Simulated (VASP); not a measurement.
# MnAs with PBE + D3(BJ) + U: from relaxation to properties, part 2 of 2

What structure and properties does PBE + D3(BJ) + U give MnAs, and how near are they to the measured ones? The start is a cell from a database of measured crystal structures.

VASP 6.6.1; PBE with D3(BJ), DFT+U (Mn d 3 eV), spin-polarised from a ferromagnetic start; plane waves and PAW (Mn_pv, As).

Still holding for the runs below: The magnetic state follows from one typed start and may not be the lowest. A U on the itinerant d states of such a compound is hard to justify; it moves the bands at the Fermi level and favours large moments.

So far, moment of the cell, from the last line of the log (μB): step 2 (relaxing cell and atoms (PBE + D3(BJ) + U)) 7.99; step 3 (second relaxation) 7.99; step 6 (density of states (PBE + D3(BJ) + U)) 7.98. The relaxed cell has a = 3.762, c = 5.971 Å (conventional setting).

The database entry behind the starting cell differs from later determinations by our own check (0.1 to 0.3 % short, probably kX units), so it need not match the best structure at ambient conditions.

### 7. Optical spectrum (PBE + D3(BJ) + U)

LOPTICS sums transitions from filled to empty bands. NBANDS is raised for it.

INCAR reads:

```
SYSTEM = MnAs
PREC = Accurate
ENCUT = 400
EDIFF = 1E-06
NELM = 100
ISMEAR = 0
SIGMA = 0.05
LREAL = .FALSE.
ALGO = Normal
GGA = PE
IVDW = 12
NBANDS = 50
ISPIN = 2
MAGMOM = 4.131 4.131 -0.197 -0.197
LDAU = .TRUE.
LDAUTYPE = 2
LDAUL = 2 -1
LDAUU = 3 0
LDAUJ = 0 0
LDAUPRINT = 1
LASPH = .TRUE.
LMAXMIX = 4
LORBIT = 11
LWAVE = .FALSE.
LCHARG = .FALSE.
KPAR = 4
LOPTICS = .TRUE.
NEDOS = 1500
CSHIFT = 0.1
```

POSCAR reads:

```
MnAs
1.0
    3.7619062128      0.0000000000      0.0000000000
   -1.8809531064      3.2579063469      0.0000000000
    0.0000000000      0.0000000000      5.9710216440
Mn As
2 2
Direct
    0.0000000000      0.0000000000      0.0000000000
    0.0000000000      0.0000000000      0.5000000000
    0.3333333333      0.6666666667      0.2500000000
    0.6666666667      0.3333333333      0.7500000000
```

KPOINTS reads:

```
Automatic mesh
0
Gamma
9 9 5
0 0 0
```

Potentials, in the order of the species: Mn_pv and As (PBE family, release 64).

On the command line:

```bash
$ mpirun -np 4 vasp_std
```

It took 53 s on 4 MPI ranks of Intel Xeon Platinum 8259CL at 2.50GHz (Skylake/Cascade Lake), shared host; peak memory 1.7 GiB.

These are independent-particle spectra without excitons or local fields, and fine structure depends on the mesh and on CSHIFT. The intraband (Drude) part is not in this spectrum.

Numbers from this step:

* SCF cycles: 16
* bands: 50
* free energy (TOTEN): -26.29 eV
* energy at zero smearing: -26.28 eV
* Fermi energy: 6.314 eV
* pressure: -0.2365 GPa
* moment of the cell, from the last line of the log: 7.938 μB

The imaginary dielectric function has structure finer than the step of the table below, so its rows give means over 1 eV, whole bins alone (the curve runs from 0 to 25.0 eV). Peaks (eV: height): xx 0.8: 25.9, 1.6: 21.3; zz 0.8: 89.6.

The imaginary dielectric function by photon energy; means over each step:

```
photon energy (eV)     xx     zz
                 1   19.4   41.1
                 2   14.0   12.4
                 3   9.36   12.3
                 4   7.76   8.39
                 5   8.58   7.63
                 6   7.71   6.41
                 7   4.58   3.94
                 8   3.56   3.81
                 9   3.23   2.54
                10   2.55   2.68
                11   1.80   1.96
                12   1.44   1.52
                13   1.14   1.14
                14  0.754  0.872
                15  0.588  0.658
                16  0.465  0.515
                17  0.397  0.403
                18  0.348  0.372
                19  0.318  0.291
                20  0.293  0.259
                21  0.271  0.262
                22  0.234  0.241
                23  0.212  0.182
                24  0.203  0.206
```

Table of real dielectric function by photon energy:

```
photon energy (eV)      xx       zz
               0.0    35.2     56.7
               0.5    32.2     57.1
               1.0    16.0    -13.2
               1.5    10.2   -0.819
               2.0    3.87     2.09
               2.5    3.29     4.68
               3.0    2.41     1.91
               3.5    3.41   -0.650
               4.0    2.66    0.646
               4.5    3.57    0.166
               5.0   0.850   -0.863
               5.5   0.788  -0.0108
               6.0   -2.33    -2.77
               6.5   -2.58    -2.80
               7.0  -0.534    0.594
               7.5   -1.90    -1.24
               8.0   -1.73    -1.42
               8.5   -1.08    -1.85
               9.0  -0.919   -0.863
               9.5   -1.46   -0.543
              10.0   -1.70    -1.40
              10.5   -1.23    -1.12
              11.0   -1.29    -1.24
              11.5  -0.943    -1.02
              12.0   -1.01   -0.919
              12.5  -0.821   -0.891
              13.0  -0.809   -0.882
              13.5  -0.793   -0.671
              14.0  -0.577   -0.618
              14.5  -0.463   -0.526
              15.0  -0.348   -0.456
              15.5  -0.273   -0.319
              16.0  -0.190   -0.272
              16.5  -0.103   -0.164
              17.0  0.0299  -0.0897
              17.5  0.0294   0.0405
              18.0   0.105   0.0134
              18.5   0.180   0.0842
              19.0   0.177    0.123
              19.5   0.268    0.210
              20.0   0.277    0.237
              20.5   0.313    0.311
              21.0   0.338    0.326
              21.5   0.335    0.332
              22.0   0.392    0.364
              22.5   0.391    0.341
              23.0   0.423    0.420
              23.5   0.435    0.455
              24.0   0.462    0.451
              24.5   0.470    0.455
```

### 8. Electric field gradients (PBE + D3(BJ) + U)

Field gradients probe how far the charge around each nucleus departs from cubic symmetry; LASPH keeps the non-spherical terms inside the spheres.

Edit INCAR of step 7 so:

```diff
@@ -3,3 +3,3 @@
 ENCUT = 400
-EDIFF = 1E-06
+EDIFF = 1E-07
 NELM = 100
@@ -11,3 +11,3 @@
 IVDW = 12
-NBANDS = 50
+NBANDS = 26
 ISPIN = 2
@@ -26,4 +26,2 @@
 KPAR = 4
-LOPTICS = .TRUE.
-NEDOS = 1500
-CSHIFT = 0.1
+LEFG = .TRUE.
```

POSCAR is that of step 7.

KPOINTS reads:

```
Automatic mesh
0
Gamma
6 6 4
0 0 0
```

On the command line:

```bash
$ mpirun -np 4 vasp_std
```

The job ended after 24 s (4 MPI ranks; peak memory 0.89 GiB).

Numbers from this step:

| Property | Result |
| --- | --- |
| SCF cycles | 17 |
| bands | 26 |
| irreducible k-points | 21 |
| free energy (TOTEN) | -26.25 eV |
| energy at zero smearing | -26.25 eV |
| Fermi energy | 6.266 eV |
| pressure | -0.009000 GPa |
| moment of the cell, from the last line of the log | 7.993 μB |

Electric field gradients, by row:

```
atom  Vxx (V/Å²)  Vyy (V/Å²)  Vzz (V/Å²)  asymmetry
 Mn1       5.383       5.373      -10.76      0.001
 Mn2       5.383       5.373      -10.76      0.001
 As3       0.519       0.518      -1.037          0
 As4       0.519       0.518      -1.037          0
```

The largest gradient, -10.76 V/Å², sits on Mn1 and like sites; times the quadrupole moment of a nucleus that has one, it gives the coupling that NMR and NQR see.

### 9. Outcome

| Property | Result |
| --- | --- |
| relaxed volume | 18.30 Å³/atom |
| relaxed conventional cell a, b, c | 3.762, 3.762, 5.971 Å; angles 90.0, 90.0, 120.0° |
| space group after relaxing, within 0.02 Å | P6_3/mmc (No. 194) |
| moment of the cell (9×9×5 mesh) | 7.98 μB |
| largest site moment (9×9×5 mesh) | 4.13 μB on Mn1 |
| band gap | none, a metal |
| DOS at the Fermi level | 0.982 states/eV/cell |
| largest field gradient Vzz | -10.76 V/Å² on Mn1 |

**Reading.** With PBE + D3(BJ) + U, MnAs relaxes to 18.30 Å³/atom in space group P6_3/mmc, comes out as a metal and keeps moments of up to 4.13 μB (9×9×5 mesh). Against the listed cell the volume lies +7.9 % (a +1.4 %, c +4.9 %). Band structure (PBE + D3(BJ) + U), spin up: Of the bands kept, 5 cross the Fermi level on this path. Band structure (PBE + D3(BJ) + U), spin down: Of the bands kept, 4 cross the Fermi level on this path. Spin-orbit coupling is left out; it would split some degenerate bands. The k-sampling is coarse for a metal, so the Fermi level, moments, pressures and the shape of the cell carry errors. Only the typed magnetic starts were tried, so the magnetic ground state may differ and with it the other results. In such a metal, moments, volume and the states at the Fermi level hinge on the chosen U. No search among competing phases was made, and a listed structure need not be the one stable at ambient conditions. All values are for a static lattice at zero temperature.

Calculation against experiment:

| quantity | measured | PBE with D3(BJ), DFT+U |
| --- | --- | --- |
| lattice constant a (Å) | 3.72132 | 3.762 (+1.1 %) |
| lattice constant c (Å) | 5.70548 | 5.971 (+4.7 %) |
| moment of Mn (spin moment of the cell, by atom) (μB) | 3.4 | 3.99 (+17.3 %) |

Measured values from pmc:11337163 (2024) and arxiv:2408.07781 (2024).

**Verdict.** The lattice constant a is off by +1.1 %. The lattice constant c is off by +4.7 %. The moment of Mn is off by +17.3 %. Zero-point motion and thermal expansion (measured at up to 298 K) are not in the computed lattice constants.

[Lines on the potential files, build, host, timing and source positions are cut from VASP's logs without a mark.]

[Logs are printed without paths, hosts, clocks, repeated set-up lines and the standing remarks that a program may print on its own settings, such as how far it seeks lower states.]

[Hosts, paths, dates, database ids (printed as entryN), source tags and the programs' standing remarks are cut or masked in the printed files.]

[A measured line is paired with the nearest computed mode of its activity, which favours agreement.]

[In band tables of VASP the shares of atoms and orbitals are scaled to a sum of 1 inside the atoms' spheres.]
